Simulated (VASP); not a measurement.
### Question
What does PBEsol GGA, VASP's PBE PAW potentials (set 64) (VASP 6.6.1) give for KZnF3 (cubic perovskite)?

### Answer

* **space group**: Pm-3m (221)
* **cell**: a = b = c = 4.058 Å, α = β = γ = 90.00°
* **volume per atom**: 13.36 Å³/atom
* **band gap (over mesh and band path)**: 3.62 eV
* **smallest direct gap (over mesh and band path)**: 5.45 eV
* **band-edge character**: indirect, R to Γ
* **density**: 4.01 g/cm³
* **mean ε∞ (DFPT)**: 2.40
* **mean ε∞ (independent particles)**: 2.45
Measured: ε∞ 2.17 (computed value off by +10.8 %), as given by R. M. Dubrovin et al., Physical Review B (2021), arXiv:2110.13026.

The compound is KZnF3 in the cubic perovskite structure. It was relaxed first. Symmetry was kept, so distortions that lower it aren't found.
